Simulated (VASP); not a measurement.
# MgTl (Cmmm) in VASP: notebook, part 2 of 2

VASP 6.6.1.

### Step 3. Single point, PBEsol (strain +0.0025 x Voigt [0, 0, 0, 0, 1, 0])

Input file INCAR:

```
ALGO = Fast
EDIFF = 1E-6
ENCUT = 520
GGA = PS
ISIF = 2
ISMEAR = 0
LASPH = T
LCHARG = F
LREAL = F
LWAVE = F
NBANDS = 14
NELM = 60
PREC = Accurate
SIGMA = 0.15
```

Input file KPOINTS:

```
k-points
0
Gamma
  14 14 14
```

Input file POSCAR:

```
MgTl
1.0
    3.6350000000      0.0000000000      0.0045437500
    0.0000000000      3.6350000000      0.0000000000
    0.0045437500      0.0000000000      3.6350000000
Mg Tl
1 1
Direct
    0.0000000000      0.0000000000      0.0000000000
    0.5000000000      0.5000000000      0.5000000000
```

Potentials or basis: VASP PAW PBE potentials, release 64 (Mg, Tl_d).

Launch:

```
$ cat potpaw_PBE.64/Mg/POTCAR potpaw_PBE.64/Tl_d/POTCAR > POTCAR
$ mpirun -np 1 vasp_std > vasp.out
```

It took 85 s on 1 thread of Intel Xeon 6975P-C (Granite Rapids), shared host; peak memory 0.43 GiB.

It converged, with:

```yaml
Free_energy: -4.5304 eV
Pressure: -0.8 GPa
Band_gap_on_the_k_mesh: zero (an odd number of electrons rules out a gap without spin polarisation)
```

Levels at points of the mesh, in eV from the Fermi level:
| k point | band 6 | band 7 | band 8 | band 9 | band 10 | band 11 |
| --- | --- | --- | --- | --- | --- | --- |
| (0.00, 0.00, 0.00) | -9.62 | 2.40 | 2.41 | 2.42 | 3.41 | 5.25 |
| (0.50, 0.00, 0.00) | -7.40 | -4.90 | 4.64 | 4.64 | 5.93 | 6.03 |
| (0.00, 0.50, 0.00) | -7.40 | -4.90 | 4.63 | 4.65 | 5.93 | 6.03 |
| (0.50, 0.50, 0.00) | -5.50 | -2.60 | -2.60 | -0.26 | 7.20 | 8.16 |
| (0.50, 0.00, 0.50) | -5.50 | -2.61 | -2.59 | -0.26 | 7.20 | 8.16 |
| (0.50, 0.50, 0.50) | -3.68 | -0.31 | -0.30 | -0.29 | 2.05 | 2.06 |

Caveat: the cell differs from its parent crystal (strain +0.0025 x Voigt [0, 0, 0, 0, 1, 0]); the PAW data sets were made with another functional, which shifts forces and pressure a little; spin-orbit coupling is left out, which moves the levels of the heavy elements.

### Step 4. Single point, PBEsol (strain -0.0200 x Voigt [0, 0, 0, 0, 1, 0])

Input file INCAR:

```
SYSTEM = MgTl
PREC = Accurate ; ENCUT = 520
EDIFF = 1E-7 ; ISMEAR = 0
SIGMA = 0.15 ; LREAL = .False.
LASPH = .True. ; NELM = 100
ALGO = Fast ; ISIF = 2
LWAVE = .False. ; LCHARG = .False.
GGA = PS ; NBANDS = 14
```

Input file KPOINTS:

```
regular mesh
0
Gamma
  14 14 14
  0 0 0
```

Input file POSCAR:

```
MgTl
1.0
    3.6350000000      0.0000000000     -0.0363500000
    0.0000000000      3.6350000000      0.0000000000
   -0.0363500000      0.0000000000      3.6350000000
Mg Tl
1 1
Direct
    0.0000000000      0.0000000000      0.0000000000
    0.5000000000      0.5000000000      0.5000000000
```

Launch:

```
$ cat potpaw_PBE.64/Mg/POTCAR potpaw_PBE.64/Tl_d/POTCAR > POTCAR
$ mpirun -np 1 vasp_std > vasp.out
```

Run time: 2.4 min. Hardware: 1 thread of Intel Xeon Platinum 8488C (Sapphire Rapids), shared host; peak memory 0.43 GiB.

Results (log left out):

| Item | Value |
| --- | --- |
| Free energy | -4.5300 eV |
| Pressure | -0.7 GPa |
| Band gap on the k mesh | zero (an odd number of electrons rules out a gap without spin polarisation) |

Stress tensor (GPa, compression positive):
```
-0.74  0.00  0.14
 0.00 -0.77  0.00
 0.14  0.00 -0.74
```

Levels at points of the mesh, in eV from the Fermi level:
```csv
k point,band 4,band 5,band 6,band 7,band 8,band 9,band 10,band 11,band 12,band 13
"(0.00, 0.00, 0.00)",-11.40,-11.40,-9.61,2.35,2.41,2.48,3.42,5.26,5.26,13.29
"(0.50, 0.00, 0.00)",-11.49,-11.39,-7.39,-4.90,4.62,4.64,5.91,6.05,7.09,7.10
"(0.00, 0.50, 0.00)",-11.50,-11.39,-7.39,-4.90,4.57,4.72,5.94,6.03,7.06,7.11
"(0.50, 0.50, 0.00)",-11.52,-11.21,-5.50,-2.60,-2.59,-0.26,7.17,8.09,8.74,8.78
"(0.50, 0.00, 0.50)",-11.51,-11.21,-5.50,-2.67,-2.52,-0.25,7.18,8.19,8.62,8.78
"(0.50, 0.50, 0.50)",-11.20,-11.20,-3.69,-0.37,-0.31,-0.22,1.97,2.07,2.16,2.18
```

Caveat: the cell differs from its parent crystal (strain -0.0200 x Voigt [0, 0, 0, 0, 1, 0]); the PAW data sets were made with another functional, which shifts forces and pressure a little; spin-orbit coupling is left out, which moves the levels of the heavy elements.

### Step 5. Single point, PBEsol (strain +0.0150 x Voigt [0, 0, 0, 0, 1, 0])

Input file INCAR:

```
PREC = Accurate ; ENCUT = 520
EDIFF = 1E-6 ; ISMEAR = 0
SIGMA = 0.15 ; LREAL = F
LASPH = T ; NELM = 100
ALGO = Fast ; ISIF = 2
LWAVE = F ; LCHARG = F
GGA = PS ; NBANDS = 14
```

Input file KPOINTS:

```
Automatic mesh
0
Gamma
  14 14 14
```

Input file POSCAR:

```
MgTl
1.0
    3.6350000000      0.0000000000      0.0272625000
    0.0000000000      3.6350000000      0.0000000000
    0.0272625000      0.0000000000      3.6350000000
Mg Tl
1 1
Direct
    0.0000000000      0.0000000000      0.0000000000
    0.5000000000      0.5000000000      0.5000000000
```

Potentials or basis: VASP PAW PBE potentials, release 64 (Mg, Tl_d).

Launch:

```
$ cat potpaw_PBE.64/Mg/POTCAR potpaw_PBE.64/Tl_d/POTCAR > POTCAR
$ mpirun -np 1 vasp_std > vasp.out
```

OUTCAR:

```text
PREC = Accurate
   ENCUT = 520
   EDIFF = 1E-6
   ISMEAR = 0
   LREAL = F
   LASPH = T
   NELM = 100
   ISIF = 2
   GGA = PS

 ion  position               nearest neighbor table
   1  0.000  0.000  0.000-   2 3.13   2 3.13   2 3.13   2 3.13   2 3.16   2 3.16   2 3.16   2 3.16

   2  0.500  0.500  0.500-   1 3.13   1 3.13   1 3.13   1 3.13   1 3.16   1 3.16   1 3.16   1 3.16

  LATTYP: Found a base centered orthorhombic cell.
 ALAT       =     5.1021113020
 B/A-ratio  =     1.0151133501
[... 600 lines left out ...]
------------------------ aborting loop because EDIFF is reached ----------------------------------------

  FORCE on cell =-STRESS in cart. coord.  units (eV):
  Direction    XX          YY          ZZ          XY          YZ          ZX
  --------------------------------------------------------------------------------------
  -------------------------------------------------------------------------------------
  Total       -0.2264467     -0.2321064     -0.2264467      0.0000000      0.0000000     -0.0311125
  in kB       -7.5541880     -7.7429924     -7.5541880      0.0000000      0.0000000     -1.0379039
  external PRESSURE =      -7.6171228 kB  Pullay stress =       0.0000000 kB

 VOLUME and BASIS-vectors are now :
 -----------------------------------------------------------------------------
  energy-cutoff  :      520.00
  volume of cell :       48.03
      direct lattice vectors                 reciprocal lattice vectors
     3.635000000  0.000000000  0.027262500     0.275118639  0.000000000 -0.002063390
     0.000000000  3.635000000  0.000000000     0.000000000  0.275103164  0.000000000
     0.027262500  0.000000000  3.635000000    -0.002063390  0.000000000  0.275118639

 POSITION                                       TOTAL-FORCE (eV/Angst)
 -----------------------------------------------------------------------------------
      0.00000      0.00000      0.00000        -0.000000      0.000000      0.000000
      1.83113      1.81750      1.83113         0.000000      0.000000      0.000000
 -----------------------------------------------------------------------------------
    total drift:                                0.000000      0.000000      0.000000

  FREE ENERGIE OF THE ION-ELECTRON SYSTEM (eV)
  ---------------------------------------------------
  free  energy   TOTEN  =        -4.5301583788 eV

  energy  without entropy=       -4.5213325180  energy(sigma->0) =       -4.52574545
```

Wall time 2.1 min (1 thread of Intel Xeon Platinum 8488C (Sapphire Rapids), shared host); peak memory 0.44 GiB.

Results:

```yaml
Free_energy: -4.5302 eV
Pressure: -0.8 GPa
Band_gap_on_the_k_mesh: zero (an odd number of electrons rules out a gap without spin polarisation)
```

Stress tensor (GPa, compression positive):
```
-0.76  0.00 -0.10
 0.00 -0.77  0.00
-0.10  0.00 -0.76
```

Caveat: the cell differs from its parent crystal (strain +0.0150 x Voigt [0, 0, 0, 0, 1, 0]); the PAW data sets were made with another functional, which shifts forces and pressure a little; spin-orbit coupling is left out, which moves the levels of the heavy elements.

### Step 6. The runs side by side

| cell | further INCAR settings | gap on the mesh (eV) | pressure (GPa) |
| --- | --- | --- | --- |
| a = 3.635 Å, angles 90.0, 89.6, 90.0°, 2 atoms | ALGO = Fast; EDIFF = 1e-07; NBANDS = 14 | none | -0.8 |
| a = 3.635 Å, angles 90.0, 89.9, 90.0°, 2 atoms | ALGO = Fast; EDIFF = 1e-06; NBANDS = 14 | none | -0.8 |
| a = 3.635 Å, angles 90.0, 91.1, 90.0°, 2 atoms | ALGO = Fast; EDIFF = 1e-07; NBANDS = 14 | none | -0.7 |
| a = 3.635 Å, angles 90.0, 89.1, 90.0°, 2 atoms | ALGO = Fast; EDIFF = 1e-06; NBANDS = 14 | none | -0.8 |

Alike in all rows: task single point; level PBEsol; potentials or basis VASP PAW PBE potentials, release 64 (Mg, Tl_d); no spin polarisation; k mesh 14 × 14 × 14; cutoff (eV) 520; smearing gaussian 0.15 eV.

Caveats: the PAW data sets were made with another functional, which shifts forces and pressure a little; spin-orbit coupling is left out, which moves the levels of the heavy elements.

Total energies depend on the potentials used, so only differences within one code and one set of settings carry meaning.
